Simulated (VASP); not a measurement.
# YSe (R-3m) in VASP: notebook

Runs on YSe. Level: PBEsol. Tasks: single point.

All numbers are computed with VASP 6.6.1; they aren't measurements. Logs are shortened: lines on timing, memory, paths and dates and some standing lists are left out, and cuts for length are marked.

## 1. The cell of the first run

The structure is trigonal, space group R-3m (No. 166). Conventional cell: a = 3.227 Å, b = 3.227 Å, c = 15.809 Å, α = 90.00°, β = 90.00°, γ = 120.00°. Within 4.2 Å of Y (site symmetry -3m) lie 6 Y at 3.23 Å and 6 Se at 3.23 Å. Within 4.2 Å of Se (site symmetry -3m) lie 6 Se at 3.23 Å and 6 Y at 3.23 Å.

## 2. Single point, PBEsol

INCAR

```
PREC = Accurate
ENCUT = 520
EDIFF = 1E-7
ISMEAR = 0
SIGMA = 0.15
LREAL = False
LASPH = True
NELM = 80
ALGO = Normal
ISIF = 2
LWAVE = False
LCHARG = False
GGA = PS
NBANDS = 16
```

KPOINTS

```
regular mesh
0
Gamma
  16 16 16
```

POSCAR

```
YSe
1.0
    1.5212593415      3.8031483537      3.8031483537
    3.8031483537      1.5212593415      3.8031483537
    3.8031483537      3.8031483537      1.5212593415
Y Se
1 1
Direct
    0.0000000000      0.0000000000      0.0000000000
    0.5000000000      0.5000000000      0.5000000000
```

Potentials or basis: VASP PAW PBE potentials, release 64 (Y_sv, Se).

On the command line:

```sh
> cat potpaw_PBE.64/Y_sv/POTCAR potpaw_PBE.64/Se/POTCAR > POTCAR
> mpirun -np 1 vasp_std > vasp.out
```

OUTCAR:

```text
PREC = Accurate
   ENCUT = 520
   EDIFF = 1E-7
   ISMEAR = 0
   LREAL = False
   LASPH = True
   NELM = 80
   ISIF = 2
   GGA = PS

 ion  position               nearest neighbor table
   1  0.000  0.000  0.000-   2 3.23   2 3.23   2 3.23   2 3.23   2 3.23   2 3.23
   2  0.500  0.500  0.500-   1 3.23   1 3.23   1 3.23   1 3.23   1 3.23   1 3.23

  LATTYP: Found a trigonal (rhomboedric) cell.
 ALAT       =     5.5894637296
 COS(alpha) =     0.8333333333

  Lattice vectors:

 A1 = (   1.5212593415,   3.8031483537,   3.8031483537)
 A2 = (   3.8031483537,   1.5212593415,   3.8031483537)
 A3 = (   3.8031483537,   3.8031483537,   1.5212593415)

Analysis of symmetry for initial positions (statically):
=====================================================================
 Subroutine PRICEL returns:
 Original cell was already a primitive cell.

 Routine SETGRP: Setting up the symmetry group for a
 trigonal (rhombohedral) supercell.

 Subroutine GETGRP returns: Found 12 space group operations
 (whereof 12 operations were pure point group operations)
 out of a pool of 12 trial point group operations.

The static configuration has the point symmetry D_3d.

Analysis of symmetry for dynamics (positions and initial velocities):
=====================================================================
 Subroutine PRICEL returns:
 Original cell was already a primitive cell.

 Routine SETGRP: Setting up the symmetry group for a
 trigonal (rhombohedral) supercell.

 Subroutine GETGRP returns: Found 12 space group operations
 (whereof 12 operations were pure point group operations)
 out of a pool of 12 trial point group operations.

The dynamic configuration has the point symmetry D_3d.

 Subroutine INISYM returns: Found 12 space group operations
 (whereof 12 operations are pure point group operations),
 and found     1 'primitive' translations

----------------------------------------------------------------------------------------

                                     Primitive cell

  volume of cell :      47.5273

  direct lattice vectors                    reciprocal lattice vectors
     1.521259341  3.803148354  3.803148354    -0.255636155  0.182597254  0.182597254
     3.803148354  1.521259341  3.803148354     0.182597254 -0.255636155  0.182597254
     3.803148354  3.803148354  1.521259341     0.182597254  0.182597254 -0.255636155

  length of vectors
     5.589463730  5.589463730  5.589463730     0.363363947  0.363363947  0.363363947

[... 79 lines left out ...]
   NELM   =     80;   NELMIN=  2; NELMDL= -5     # of ELM steps
   EDIFF  = 0.1E-06   stopping-criterion for ELM
   LREAL  =      F    real-space projection
   EDIFFG = 0.1E-05   stopping-criterion for IOM
   NSW    =      0    number of steps for IOM
   IBRION =     -1    ionic relax: 0-MD 1-quasi-New 2-CG
   NFREE  =      0    steps in history (QN), initial steepest desc. (CG)
   ISIF   =      2    stress and relaxation
   ISYM   =      2    0-nonsym 1-usesym 2-fastsym
   POTIM  = 0.5000    time-step for ionic-motion
   TEBEG  =    0.0;   TEEND  =   0.0 temperature during run
   PSTRESS=    0.0 pullay stress
   NELECT =      17.0000    total number of electrons
   NUPDOWN=      -1.0000    fix difference up-down
   EMIN   =  10.00;   EMAX   =-10.00  energy-range for DOS
   EFERMI =   0.00;   METHOD = LEGACY
   ISMEAR =     0;   SIGMA  =   0.15  broadening in eV -4-tet -1-fermi 0-gaus
   EFERMI_NEDOS =   21; number of points for ismear=-14 and -15
   IALGO  =     38    algorithm
   IMIX   =      4    mixing-type and parameters
     AMIX     =   0.40;   BMIX     =  1.00
     AMIX_MAG =   1.60;   BMIX_MAG =  1.00
  volume/ion in A,a.u.               =      23.76       160.37
  Fermi-wavevector in a.u.,A,eV,Ry     =   1.162099  2.196050 18.374329  1.350475
  Thomas-Fermi vector in A             =   2.298664
   LORBIT       =      0    0 simple, 1 ext, 2 COOP (PROOUT), +10 PAW based schemes
   GGA     = PS    functional components
   LHFCALC =     F    Hartree Fock is set to
   AEXX    =    0.0000 exact exchange contribution
   IVDW    =     0    specifies the selected vdW correction
   LEPSILON=     F    determine dielectric tensor
   LRPA    =     F    only Hartree local field effects (RPA)
 non-spin polarized calculation
 Gauss-broadening in eV      SIGMA  =   0.15
  energy-cutoff  :      520.00
  volume of cell :       47.53
 maximum number of plane-waves:      1306
 NGX is ok and might be reduce to    42
   NGX = 21   NGY = 21   NGZ = 21

 number of electron      17.0000000 magnetization

 Free energy of the ion-electron system (eV)
  ---------------------------------------------------
  ext. energy  EPLUGINS =         0.00000000
  ---------------------------------------------------
  free energy    TOTEN  =       -11.79936605 eV

  energy without entropy =      -11.78247788  energy(sigma->0) =      -11.79092197

 E-fermi :   4.6719     XC(G=0): -10.4165

 val. band max:        4.6697148555   @ k =  -0.3750   0.5000   0.2500
 cond. band min:       4.6766323401   @ k =  -0.3750   0.3750   0.3125
 fundamental gap:      0.0069174845
 Fermi energy:         4.6719213225

 k-point     1 :       0.0000    0.0000    0.0000
  band No.  band energies     occupation
      1     -37.9854      2.00000
      2     -18.0889      2.00000
      3     -17.4313      2.00000
      4     -17.4313      2.00000
      5      -9.5406      2.00000
      6       0.4896      2.00000
[... 433 lines left out ...]
      3     -17.5658      2.00000
      4     -17.4620      2.00000
      5      -9.3771      2.00000
      6       0.5349      2.00000
[... 8 lines left out ...]
     15      13.8843      0.00000
     16      14.0597      0.00000

 [... further k-points ...]

------------------------ aborting loop because EDIFF is reached ----------------------------------------

  FORCE on cell =-STRESS in cart. coord.  units (eV):
  Direction    XX          YY          ZZ          XY          YZ          ZX
  --------------------------------------------------------------------------------------
  -------------------------------------------------------------------------------------
  Total       -0.3994825     -0.3994825     -0.3994825     -2.9823851     -2.9823851     -2.9823851
  in kB      -13.4668116    -13.4668116    -13.4668116   -100.5381189   -100.5381189   -100.5381189
  external PRESSURE =     -13.4668116 kB  Pullay stress =       0.0000000 kB

 VOLUME and BASIS-vectors are now :
 -----------------------------------------------------------------------------
  energy-cutoff  :      520.00
  volume of cell :       47.53
      direct lattice vectors                 reciprocal lattice vectors
     1.521259341  3.803148354  3.803148354    -0.255636155  0.182597254  0.182597254
     3.803148354  1.521259341  3.803148354     0.182597254 -0.255636155  0.182597254
     3.803148354  3.803148354  1.521259341     0.182597254  0.182597254 -0.255636155

 POSITION                                       TOTAL-FORCE (eV/Angst)
 -----------------------------------------------------------------------------------
      0.00000      0.00000      0.00000        -0.000000      0.000000     -0.000000
      4.56378      4.56378      4.56378         0.000000     -0.000000      0.000000
 -----------------------------------------------------------------------------------
    total drift:                               -0.000000      0.000000      0.000000

  FREE ENERGIE OF THE ION-ELECTRON SYSTEM (eV)
  ---------------------------------------------------
  free  energy   TOTEN  =       -11.7993660541 eV

  energy  without entropy=      -11.7824778774  energy(sigma->0) =      -11.79092197
```

Run time: 9.5 min. Hardware: 1 thread of Intel Xeon Platinum 8488C (Sapphire Rapids), shared host; peak memory 0.55 GiB.

Results:

```yaml
Free_energy: -11.7994 eV
Pressure: -1.3 GPa
```

Stress tensor (GPa, compression positive):
```
 -1.35 -10.05 -10.05
-10.05  -1.35 -10.05
-10.05 -10.05  -1.35
```

Levels at points of the mesh, in eV from the Fermi level:
```tsv
k point	band 6	band 7	band 8	band 9	band 10	band 11	band 12	band 13
(0.00, 0.00, 0.00)	-4.18	-2.94	1.50	1.50	1.96	1.96	2.91	4.53
(0.50, 0.00, 0.00)	-5.56	-3.99	-1.03	-0.56	2.70	3.62	4.73	5.30
(0.50, 0.50, 0.00)	-5.07	-2.64	-1.73	-0.17	0.10	2.12	3.40	5.17
(0.50, 0.50, 0.50)	-5.96	-1.27	0.92	0.92	2.58	2.58	4.73	5.05
```

Caveat: the PAW data sets were made with another functional, which shifts forces and pressure a little.

## 3. Single point, PBEsol

INCAR

```
ALGO = Normal ; EDIFF = 1E-7
ENCUT = 520 ; GGA = PS
ISIF = 2 ; ISMEAR = 0
LASPH = T ; LCHARG = T
LELF = T ; LREAL = F
LVHAR = T ; LWAVE = F
NBANDS = 16 ; NELM = 60
PREC = Accurate ; SIGMA = 0.15
```

KPOINTS

```
k-points
0
Gamma
  16 16 16
```

POSCAR

```
YSe
1.0
   -0.6230532106      2.5996358098      2.5996358098
    2.5996358098     -0.6230532106      2.5996358098
    2.5996358098      2.5996358098     -0.6230532106
Y Se
1 1
Direct
    0.0000000000      0.0000000000      0.0000000000
    0.5000000000      0.5000000000      0.5000000000
```

Potentials or basis: VASP PAW PBE potentials, release 64 (Y_sv, Se).

On the command line:

```sh
> cat potpaw_PBE.64/Y_sv/POTCAR potpaw_PBE.64/Se/POTCAR > POTCAR
> mpirun -np 1 vasp_std > vasp.out
```

Wall time 3 min (1 thread of Intel Xeon Platinum 8488C (Sapphire Rapids), shared host); peak memory 0.47 GiB.

It converged, with:

```yaml
Free_energy: -13.9749 eV
Pressure: -3.8 GPa
```

Stress tensor (GPa, compression positive):
```
-3.76  2.89  2.89
 2.89 -3.76  2.89
 2.89  2.89 -3.76
```

Levels at points of the mesh, in eV from the Fermi level:
| k point | band 5 | band 6 | band 7 | band 8 | band 9 | band 10 | band 11 | band 12 |
| --- | --- | --- | --- | --- | --- | --- | --- | --- |
| (0.00, 0.00, 0.00) | -14.79 | -2.81 | -2.81 | -1.93 | -1.04 | -1.04 | 0.13 | 1.54 |
| (0.50, 0.00, 0.00) | -13.83 | -6.68 | -4.33 | -2.92 | 0.64 | 1.38 | 2.53 | 4.13 |
| (0.50, 0.50, 0.00) | -13.98 | -5.23 | -4.37 | -2.40 | -1.75 | 1.09 | 1.44 | 2.53 |
| (0.50, 0.50, 0.50) | -13.34 | -6.15 | -5.48 | -5.48 | 1.44 | 3.20 | 3.77 | 3.77 |

Caveat: the PAW data sets were made with another functional, which shifts forces and pressure a little.

## 4. Single point, PBEsol

INCAR

```
PREC     = Accurate       # precision mode
ENCUT    = 520            # plane-wave cutoff, eV
EDIFF    = 1E-6           # SCF threshold, eV
ISMEAR   = 0              # smearing method
SIGMA    = 0.15           # smearing width, eV
LREAL    = F              # projectors in reciprocal space
LASPH    = T              # aspherical terms in the spheres
NELM     = 80             # most SCF steps
ALGO     = Normal         # electronic algorithm
ISIF     = 2              # what is computed and relaxed
LWAVE    = F              # write WAVECAR
LCHARG   = F              # write CHGCAR
GGA      = PS             # functional
NBANDS   = 16             # bands
```

KPOINTS

```
Automatic mesh
0
Gamma
  16 16 16
```

POSCAR

```
YSe
1.0
    0.7007945932      3.2646772511      3.2646772511
    3.2646772511      0.7007945932      3.2646772511
    3.2646772511      3.2646772511      0.7007945932
Y Se
1 1
Direct
    0.0000000000      0.0000000000      0.0000000000
    0.5000000000      0.5000000000      0.5000000000
```

On the command line:

```sh
> cat potpaw_PBE.64/Y_sv/POTCAR potpaw_PBE.64/Se/POTCAR > POTCAR
> mpirun -np 1 vasp_std > vasp.out
```

Wall time 4.3 min (1 thread of Intel Xeon Platinum 8488C (Sapphire Rapids), shared host); peak memory 0.5 GiB.

The run converged. Its results:

```yaml
Free_energy: -13.8682 eV
Pressure: -2.1 GPa
```

Stress tensor (GPa, compression positive):
```
-2.05 -6.62 -6.62
-6.62 -2.05 -6.62
-6.62 -6.62 -2.05
```

Levels at points of the mesh, in eV from the Fermi level:
| k point | band 5 | band 6 | band 7 | band 8 | band 9 | band 10 | band 11 | band 12 | band 13 | band 14 |
| --- | --- | --- | --- | --- | --- | --- | --- | --- | --- | --- |
| (0.00, 0.00, 0.00) | -14.38 | -3.51 | -2.00 | -1.05 | -1.05 | 0.92 | 0.92 | 2.15 | 2.15 | 2.44 |
| (0.50, 0.00, 0.00) | -13.08 | -6.07 | -4.95 | -3.01 | 0.19 | 2.04 | 4.35 | 4.85 | 4.99 | 5.49 |
| (0.50, 0.50, 0.00) | -13.45 | -4.96 | -3.54 | -2.07 | -1.73 | 1.52 | 2.05 | 2.43 | 4.46 | 5.80 |
| (0.50, 0.50, 0.50) | -13.71 | -6.39 | -2.21 | -2.21 | 0.88 | 2.19 | 2.19 | 3.92 | 4.68 | 4.68 |

Caveat: the PAW data sets were made with another functional, which shifts forces and pressure a little.

[end of part 1 of 3]
